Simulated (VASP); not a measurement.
# Hg8O15 (a cell with a defect) in VASP: notebook

One crystal, Hg8O15 (a cell with a defect), is run at these levels: PBE; tasks: single point.

All numbers are computed with VASP 6.6.1; they aren't measurements. Logs are shortened: lines on timing, memory, paths and dates and some standing lists are left out, and cuts for length are marked.

### Step 1. The crystal as given

The cell holds a defect, 23 atoms: a = 6.101 Å, b = 6.031 Å, c = 9.633 Å, α = 90.00°, β = 90.00°, γ = 90.00°.

### Step 2. Single point, PBE

INCAR reads:

```
SYSTEM = Hg8O15
PREC = Accurate ; ENCUT = 520
EDIFF = 1E-7 ; ISMEAR = -1
SIGMA = 0.05 ; LREAL = Auto
LASPH = .TRUE. ; NELM = 80
ALGO = Fast ; ISIF = 2
LWAVE = .FALSE. ; LCHARG = .FALSE.
GGA = PE ; NBANDS = 110
```

KPOINTS reads:

```
Automatic mesh
0
G
  2 2 2
  0 0 0
```

POSCAR reads:

```
Hg8O15
1.0
    6.1008900000      0.0000000000      0.0000000000
    0.0000000000      6.0306500000      0.0000000000
    0.0000000000      0.0000000000      9.6329840000
Hg O
8 15
Direct
    0.0011873677      0.0014860753     -0.0005990875
    0.4971954911     -0.0100226344      0.2487097456
    0.5088382187      0.4907152629      0.0255173267
    0.0100032946      0.5029680051      0.2487643497
   -0.0051684262      0.0010338852      0.4991358856
    0.4981399435      0.0013348478      0.7492388651
    0.4907557750      0.5080863589      0.4732754669
   -0.0020670755      0.5016004908      0.7491902821
    0.0721991382      0.0703030353      0.2078391286
    0.4247137713      0.9402321474      0.4596661844
    0.9357295411      0.5678099376      0.0404831981
    0.9239701093      0.9322386476      0.2909504469
    0.5699620875      0.0596973792      0.0401929454
    0.4782839881      0.5195013804      0.2479549431
    0.0624467906      0.4329611236      0.4592467921
    0.0699632349      0.0705834363      0.7062881035
    0.4303883532      0.9136686758      0.9559102351
    0.5655150314      0.4345448666      0.7973117157
    0.9107099128      0.5675507615      0.5418558777
    0.9257664046      0.9318438311      0.7920048450
    0.5649280679      0.0880205285      0.5419069522
    0.4336072278      0.5651007769      0.7027480789
    0.0855145725      0.4336962019      0.9557954212
```

Potentials or basis: VASP PAW PBE potentials, release 64 (Hg, O).

Command:

```console
> cat potpaw_PBE.64/Hg/POTCAR potpaw_PBE.64/O/POTCAR > POTCAR
> mpirun -np 1 vasp_std > vasp.out
```

OUTCAR:

```text
SYSTEM = Hg8O15
   PREC = Accurate
   ENCUT = 520
   EDIFF = 1E-7
   ISMEAR = -1
   LREAL = Auto
   LASPH = .TRUE.
   NELM = 80
   ISIF = 2
   GGA = PE

 ion  position               nearest neighbor table
   1  0.001  0.001  0.999-  20 2.09   9 2.10  11 2.68  13 2.68  23 2.69  17 2.70  12 2.88  16 2.88
                             4 3.85   8 3.86   8 3.86   4 3.86   2 3.86   6 3.87
   2  0.497  0.990  0.249-  13 2.10  10 2.10  12 2.66   9 2.67  14 2.84  17 2.89  21 2.92   7 3.62
                             3 3.70   3 3.71   7 3.80   1 3.86
   3  0.509  0.491  0.026-  14 2.16  18 2.25  13 2.63  11 2.65  17 2.68  23 2.69   2 3.70   2 3.71
                             4 3.73   4 3.74
   4  0.010  0.503  0.249-  11 2.09  15 2.10   9 2.67  12 2.67  14 2.86  23 2.89  19 2.91   7 3.64
                             3 3.73   3 3.74   7 3.84   1 3.85   5 3.85   1 3.86   5 3.87
   5  0.995  0.001  0.499-  16 2.09  12 2.09  15 2.67  10 2.68  19 2.70  21 2.71   9 2.88  20 2.88
                             4 3.85   8 3.86   8 3.86   6 3.87   4 3.87
   6  0.498  0.001  0.749-  17 2.10  21 2.10  20 2.67  16 2.68  18 2.68  22 2.70  10 2.85  13 2.86
                             5 3.87   1 3.87
   7  0.491  0.508  0.473-  14 2.17  22 2.26  10 2.64  15 2.66  21 2.66  19 2.67   2 3.62   4 3.64
                             2 3.80   4 3.84
   8  0.998  0.502  0.749-  23 2.10  19 2.10  20 2.66  16 2.67  18 2.71  22 2.72  15 2.85  11 2.86
                             5 3.86   1 3.86   1 3.86   5 3.86
   9  0.072  0.070  0.208-  12 1.47   1 2.10   4 2.67   2 2.67   5 2.88
  10  0.425  0.940  0.460-  21 1.47   2 2.10   7 2.64   5 2.68   6 2.85
  11  0.936  0.568  0.040-  23 1.47   4 2.09   3 2.65   1 2.68   8 2.86
  12  0.924  0.932  0.291-   9 1.47   5 2.09   2 2.66   4 2.67   1 2.88
  13  0.570  0.060  0.040-  17 1.47   2 2.10   3 2.63   1 2.68   6 2.86
  14  0.478  0.520  0.248-   3 2.16   7 2.17   2 2.84   4 2.86
  15  0.062  0.433  0.459-  19 1.47   4 2.10   7 2.66   5 2.67   8 2.85
  16  0.070  0.071  0.706-  20 1.47   5 2.09   8 2.67   6 2.68   1 2.88
  17  0.430  0.914  0.956-  13 1.47   6 2.10   3 2.68   1 2.70   2 2.89
  18  0.566  0.435  0.797-  22 1.45   3 2.25   6 2.68   8 2.71
  19  0.911  0.568  0.542-  15 1.47   8 2.10   7 2.67   5 2.70   4 2.91
  20  0.926  0.932  0.792-  16 1.47   1 2.09   8 2.66   6 2.67   5 2.88
  21  0.565  0.088  0.542-  10 1.47   6 2.10   7 2.66   5 2.71   2 2.92
  22  0.434  0.565  0.703-  18 1.45   7 2.26   6 2.70   8 2.72
  23  0.086  0.434  0.956-  11 1.47   8 2.10   1 2.69   3 2.69   4 2.89

  LATTYP: Found a simple orthorhombic cell.
 ALAT       =     6.0306500000
 B/A-ratio  =     1.0116471690
 C/A-ratio  =     1.5973376004

  Lattice vectors:

 A1 = (   0.0000000000,  -6.0306500000,   0.0000000000)
 A2 = (   6.1008900000,   0.0000000000,   0.0000000000)
 A3 = (   0.0000000000,   0.0000000000,   9.6329840000)

Analysis of symmetry for initial positions (statically):
=====================================================================
 Subroutine PRICEL returns:
 Original cell was already a primitive cell.

 Routine SETGRP: Setting up the symmetry group for a
 simple orthorhombic supercell.

 Subroutine GETGRP returns: Found  1 space group operations
 (whereof  1 operations were pure point group operations)
 out of a pool of  8 trial point group operations.

The static configuration has the point symmetry C_1 .

Analysis of symmetry for dynamics (positions and initial velocities):
=====================================================================
 Subroutine PRICEL returns:
 Original cell was already a primitive cell.

 Routine SETGRP: Setting up the symmetry group for a
 simple orthorhombic supercell.

 Subroutine GETGRP returns: Found  1 space group operations
 (whereof  1 operations were pure point group operations)
 out of a pool of  8 trial point group operations.

The dynamic configuration has the point symmetry C_1 .

 Subroutine INISYM returns: Found  1 space group operations
 (whereof  1 operations are pure point group operations),
 and found     1 'primitive' translations

----------------------------------------------------------------------------------------

                                     Primitive cell

  volume of cell :     354.4199

  direct lattice vectors                    reciprocal lattice vectors
     6.100890000  0.000000000  0.000000000     0.163910511  0.000000000  0.000000000
     0.000000000  6.030650000  0.000000000     0.000000000  0.165819605  0.000000000
     0.000000000  0.000000000  9.632984000     0.000000000  0.000000000  0.103809993

  length of vectors
     6.100890000  6.030650000  9.632984000     0.163910511  0.165819605  0.103809993

  position of ions in fractional coordinates (direct lattice)
     0.001187368  0.001486075  0.999400913
     0.497195491  0.989977366  0.248709746
     0.508838219  0.490715263  0.025517327
     0.010003295  0.502968005  0.248764350
     0.994831574  0.001033885  0.499135886
     0.498139944  0.001334848  0.749238865
[... 15 lines left out ...]
     0.433607228  0.565100777  0.702748079
     0.085514573  0.433696202  0.955795421

  ion indices of the primitive-cell ions
   primitive index   ion index
                 1           1
                 2           2
                 3           3
                 4           4
                 5           5
                 6           6
[... 15 lines left out ...]
                22          22
                23          23

----------------------------------------------------------------------------------------

 KPOINTS: Automatic mesh

Automatic generation of k-mesh.
 Grid dimensions read from file:
 generate k-points for:    2    2    2

 Generating k-lattice:

  Cartesian coordinates                     Fractional coordinates (reciprocal lattice)
     0.081955256  0.000000000  0.000000000     0.500000000  0.000000000  0.000000000
     0.000000000  0.082909802  0.000000000     0.000000000  0.500000000  0.000000000
     0.000000000  0.000000000  0.051904996     0.000000000  0.000000000  0.500000000

  Length of vectors
     0.081955256  0.082909802  0.051904996

  Shift w.r.t. Gamma in fractional coordinates (k-lattice)
     0.000000000  0.000000000  0.000000000

 Subroutine IBZKPT returns following result:
 ===========================================

 Found      8 irreducible k-points:

 Following reciprocal coordinates:
            Coordinates               Weight
  0.000000  0.000000  0.000000      1.000000
  0.500000  0.000000  0.000000      1.000000
  0.000000  0.500000  0.000000      1.000000
  0.500000  0.500000  0.000000      1.000000
  0.000000  0.000000  0.500000      1.000000
  0.500000  0.000000  0.500000      1.000000
  0.000000  0.500000  0.500000      1.000000
  0.500000  0.500000  0.500000      1.000000
   k-points           NKPTS =      8   k-points in BZ     NKDIM =      8   number of bands    NBANDS=    110
   number of dos      NEDOS =    301   number of ions     NIONS =     23
   total plane-waves  NPLWV = 165888
   dimension x,y,z NGX =    48 NGY =   48 NGZ =   72
   dimension x,y,z NGXF=    96 NGYF=   96 NGZF=  144
   ions per type =               8  15
   NGX,Y,Z   is equivalent  to a cutoff of  13.08, 13.23, 12.43 a.u.
   NGXF,Y,Z  is equivalent  to a cutoff of  26.16, 26.46, 24.85 a.u.
 SYSTEM =  Hg8O15
   PREC   = accura    normal or accurate (medium, high low for compatibility)
   ISTART =      0    job   : 0-new  1-cont  2-samecut
   ICHARG =      2    charge: 1-file 2-atom 10-const
   ISPIN  =      1    spin polarized calculation?
   LNONCOLLINEAR =      F non collinear calculations
   LSORBIT =      F    spin-orbit coupling
   LASPH  =      T    aspherical Exc in radial PAW
   ENCUT  =  520.0 eV  38.22 Ry    6.18 a.u.  11.34 11.21 17.91*2*pi/ulx,y,z
   NELM   =     80;   NELMIN=  2; NELMDL= -5     # of ELM steps
   EDIFF  = 0.1E-06   stopping-criterion for ELM
   LREAL  =      T    real-space projection
   EDIFFG = 0.1E-05   stopping-criterion for IOM
   NSW    =      0    number of steps for IOM
   IBRION =     -1    ionic relax: 0-MD 1-quasi-New 2-CG
   NFREE  =      0    steps in history (QN), initial steepest desc. (CG)
   ISIF   =      2    stress and relaxation
   ISYM   =      2    0-nonsym 1-usesym 2-fastsym
   POTIM  = 0.5000    time-step for ionic-motion
   TEBEG  =    0.0;   TEEND  =   0.0 temperature during run
   PSTRESS=    0.0 pullay stress
   NELECT =     186.0000    total number of electrons
   NUPDOWN=      -1.0000    fix difference up-down
   EMIN   =  10.00;   EMAX   =-10.00  energy-range for DOS
   EFERMI =   0.00;   METHOD = LEGACY
   ISMEAR =    -1;   SIGMA  =   0.05  broadening in eV -4-tet -1-fermi 0-gaus
   EFERMI_NEDOS =   21; number of points for ismear=-14 and -15
   IALGO  =     68    algorithm
   IMIX   =      4    mixing-type and parameters
     AMIX     =   0.40;   BMIX     =  1.00
     AMIX_MAG =   1.60;   BMIX_MAG =  1.00
  volume/ion in A,a.u.               =      15.41       103.99
  Fermi-wavevector in a.u.,A,eV,Ry     =   1.320504  2.495391 23.724902  1.743731
  Thomas-Fermi vector in A             =   2.450325
   LORBIT       =      0    0 simple, 1 ext, 2 COOP (PROOUT), +10 PAW based schemes
   GGA     = PE    functional components
   LHFCALC =     F    Hartree Fock is set to
   AEXX    =    0.0000 exact exchange contribution
   IVDW    =     0    specifies the selected vdW correction
   LEPSILON=     F    determine dielectric tensor
   LRPA    =     F    only Hartree local field effects (RPA)
 non-spin polarized calculation
 RMM-DIIS sequential band-by-band and
  energy-cutoff  :      520.00
  volume of cell :      354.42
 maximum number of plane-waves:      9594
 NGX is ok and might be reduce to    48
   NGX = 23   NGY = 23   NGZ = 35

 number of electron     186.0000010 magnetization

 Free energy of the ion-electron system (eV)
  ---------------------------------------------------
  ext. energy  EPLUGINS =         0.00000000
  ---------------------------------------------------
  free energy    TOTEN  =       -74.25917767 eV

  energy without entropy =      -74.23795805  energy(sigma->0) =      -74.24856786

 E-fermi :   1.6979     XC(G=0):  -9.9940

 val. band max:        1.6261867348   @ k =   0.0000   0.0000   0.0000
 cond. band min:       1.7351522709   @ k =   0.0000   0.0000   0.5000
 fundamental gap:      0.1089655361
 Fermi energy:         1.6979231737

 k-point     1 :       0.0000    0.0000    0.0000
  band No.  band energies     occupation
      1     -20.7678      2.00000
      2     -20.6462      2.00000
      3     -20.6115      2.00000
      4     -20.5474      2.00000
      5     -20.5266      2.00000
      6     -20.4929      2.00000
[... 97 lines left out ...]
    104       5.2703      0.00000
    105       5.6469      0.00000

 k-point     2 :       0.5000    0.0000    0.0000
  band No.  band energies     occupation
      1     -20.7390      2.00000
      2     -20.6405      2.00000
      3     -20.6299      2.00000
      4     -20.5354      2.00000
      5     -20.5242      2.00000
      6     -20.4965      2.00000
[... 640 lines left out ...]
 k-point     8 :       0.5000    0.5000    0.5000
  band No.  band energies     occupation
      1     -20.6455      2.00000
      2     -20.6232      2.00000
      3     -20.5840      2.00000
      4     -20.5814      2.00000
      5     -20.5640      2.00000
      6     -20.5458      2.00000
[... 97 lines left out ...]
    104       5.7515      0.00000
    105       5.8160      0.00000
 [bands above 105 left out]

------------------------ aborting loop because EDIFF is reached ----------------------------------------

  FORCE on cell =-STRESS in cart. coord.  units (eV):
  Direction    XX          YY          ZZ          XY          YZ          ZX
  --------------------------------------------------------------------------------------
  -------------------------------------------------------------------------------------
  Total        5.1556152      5.2958888      9.0482463      0.0126574      0.0565000      0.1454407
  in kB       23.3062780     23.9403932     40.9031580      0.0572183      0.2554118      0.6574739
  external PRESSURE =      29.3832764 kB  Pullay stress =       0.0000000 kB

 VOLUME and BASIS-vectors are now :
 -----------------------------------------------------------------------------
  energy-cutoff  :      520.00
  volume of cell :      354.42
      direct lattice vectors                 reciprocal lattice vectors
     6.100890000  0.000000000  0.000000000     0.163910511  0.000000000  0.000000000
     0.000000000  6.030650000  0.000000000     0.000000000  0.165819605  0.000000000
     0.000000000  0.000000000  9.632984000     0.000000000  0.000000000  0.103809993

 POSITION                                       TOTAL-FORCE (eV/Angst)
 -----------------------------------------------------------------------------------
      0.00724      0.00896      9.62721         0.006990      0.000327     -0.010981
      3.03333      5.97021      2.39582        -0.006123     -0.104289     -0.006166
      3.10437      2.95933      0.24581         0.007874     -0.004189     -0.034303
      0.06103      3.03322      2.39634         0.110641      0.023153     -0.000388
      6.06936      0.00623      4.80817        -0.008403     -0.003171      0.007543
      3.03910      0.00805      7.21741         0.006231      0.002980     -0.001908
[... 15 lines left out ...]
      2.64539      3.40793      6.76956        -0.130488      0.138049     -0.096974
      0.52172      2.61547      9.20716         0.165941     -0.137344      0.038343
 -----------------------------------------------------------------------------------
    total drift:                               -0.004513      0.001387     -0.006465

  FREE ENERGIE OF THE ION-ELECTRON SYSTEM (eV)
  ---------------------------------------------------
  free  energy   TOTEN  =       -74.2591776724 eV

  energy  without entropy=      -74.2379580540  energy(sigma->0) =      -74.24856786
```

Run time: 6.5 min. Hardware: 1 thread of Intel Xeon Platinum 8488C (Sapphire Rapids), shared host; peak memory 0.51 GiB.

Results:

- Free energy: -74.2592 eV
- Pressure: 2.9 GPa
- Largest force: 0.242 eV/Å
- Band gap on the k mesh: 0.11 eV, indirect (least direct gap 0.15 eV)

Forces on the atoms (eV/Å):
```
Hg   0.007  0.000 -0.011
Hg  -0.006 -0.104 -0.006
Hg   0.008 -0.004 -0.034
Hg   0.111  0.023  0.000
Hg  -0.008 -0.003  0.008
Hg   0.006  0.003 -0.002
Hg   0.032 -0.034  0.028
Hg   0.000  0.008 -0.005
O    0.140  0.128  0.051
O   -0.147 -0.145  0.068
O   -0.146  0.136 -0.052
O   -0.141 -0.128 -0.052
O    0.144  0.134 -0.045
O   -0.173  0.166 -0.010
O    0.160 -0.150  0.074
O    0.154  0.153  0.064
O   -0.146 -0.164  0.046
O    0.155 -0.152  0.106
O   -0.161  0.130 -0.054
O   -0.155 -0.151 -0.062
O    0.132  0.154 -0.052
O   -0.130  0.138 -0.097
O    0.166 -0.137  0.038
```

Caveat: the k mesh is coarse (spacing up to 0.52 Å⁻¹), so the values aren't converged; spin-orbit coupling is left out, which moves the levels of the heavy elements.

(Part 1 of 2 ends here.)
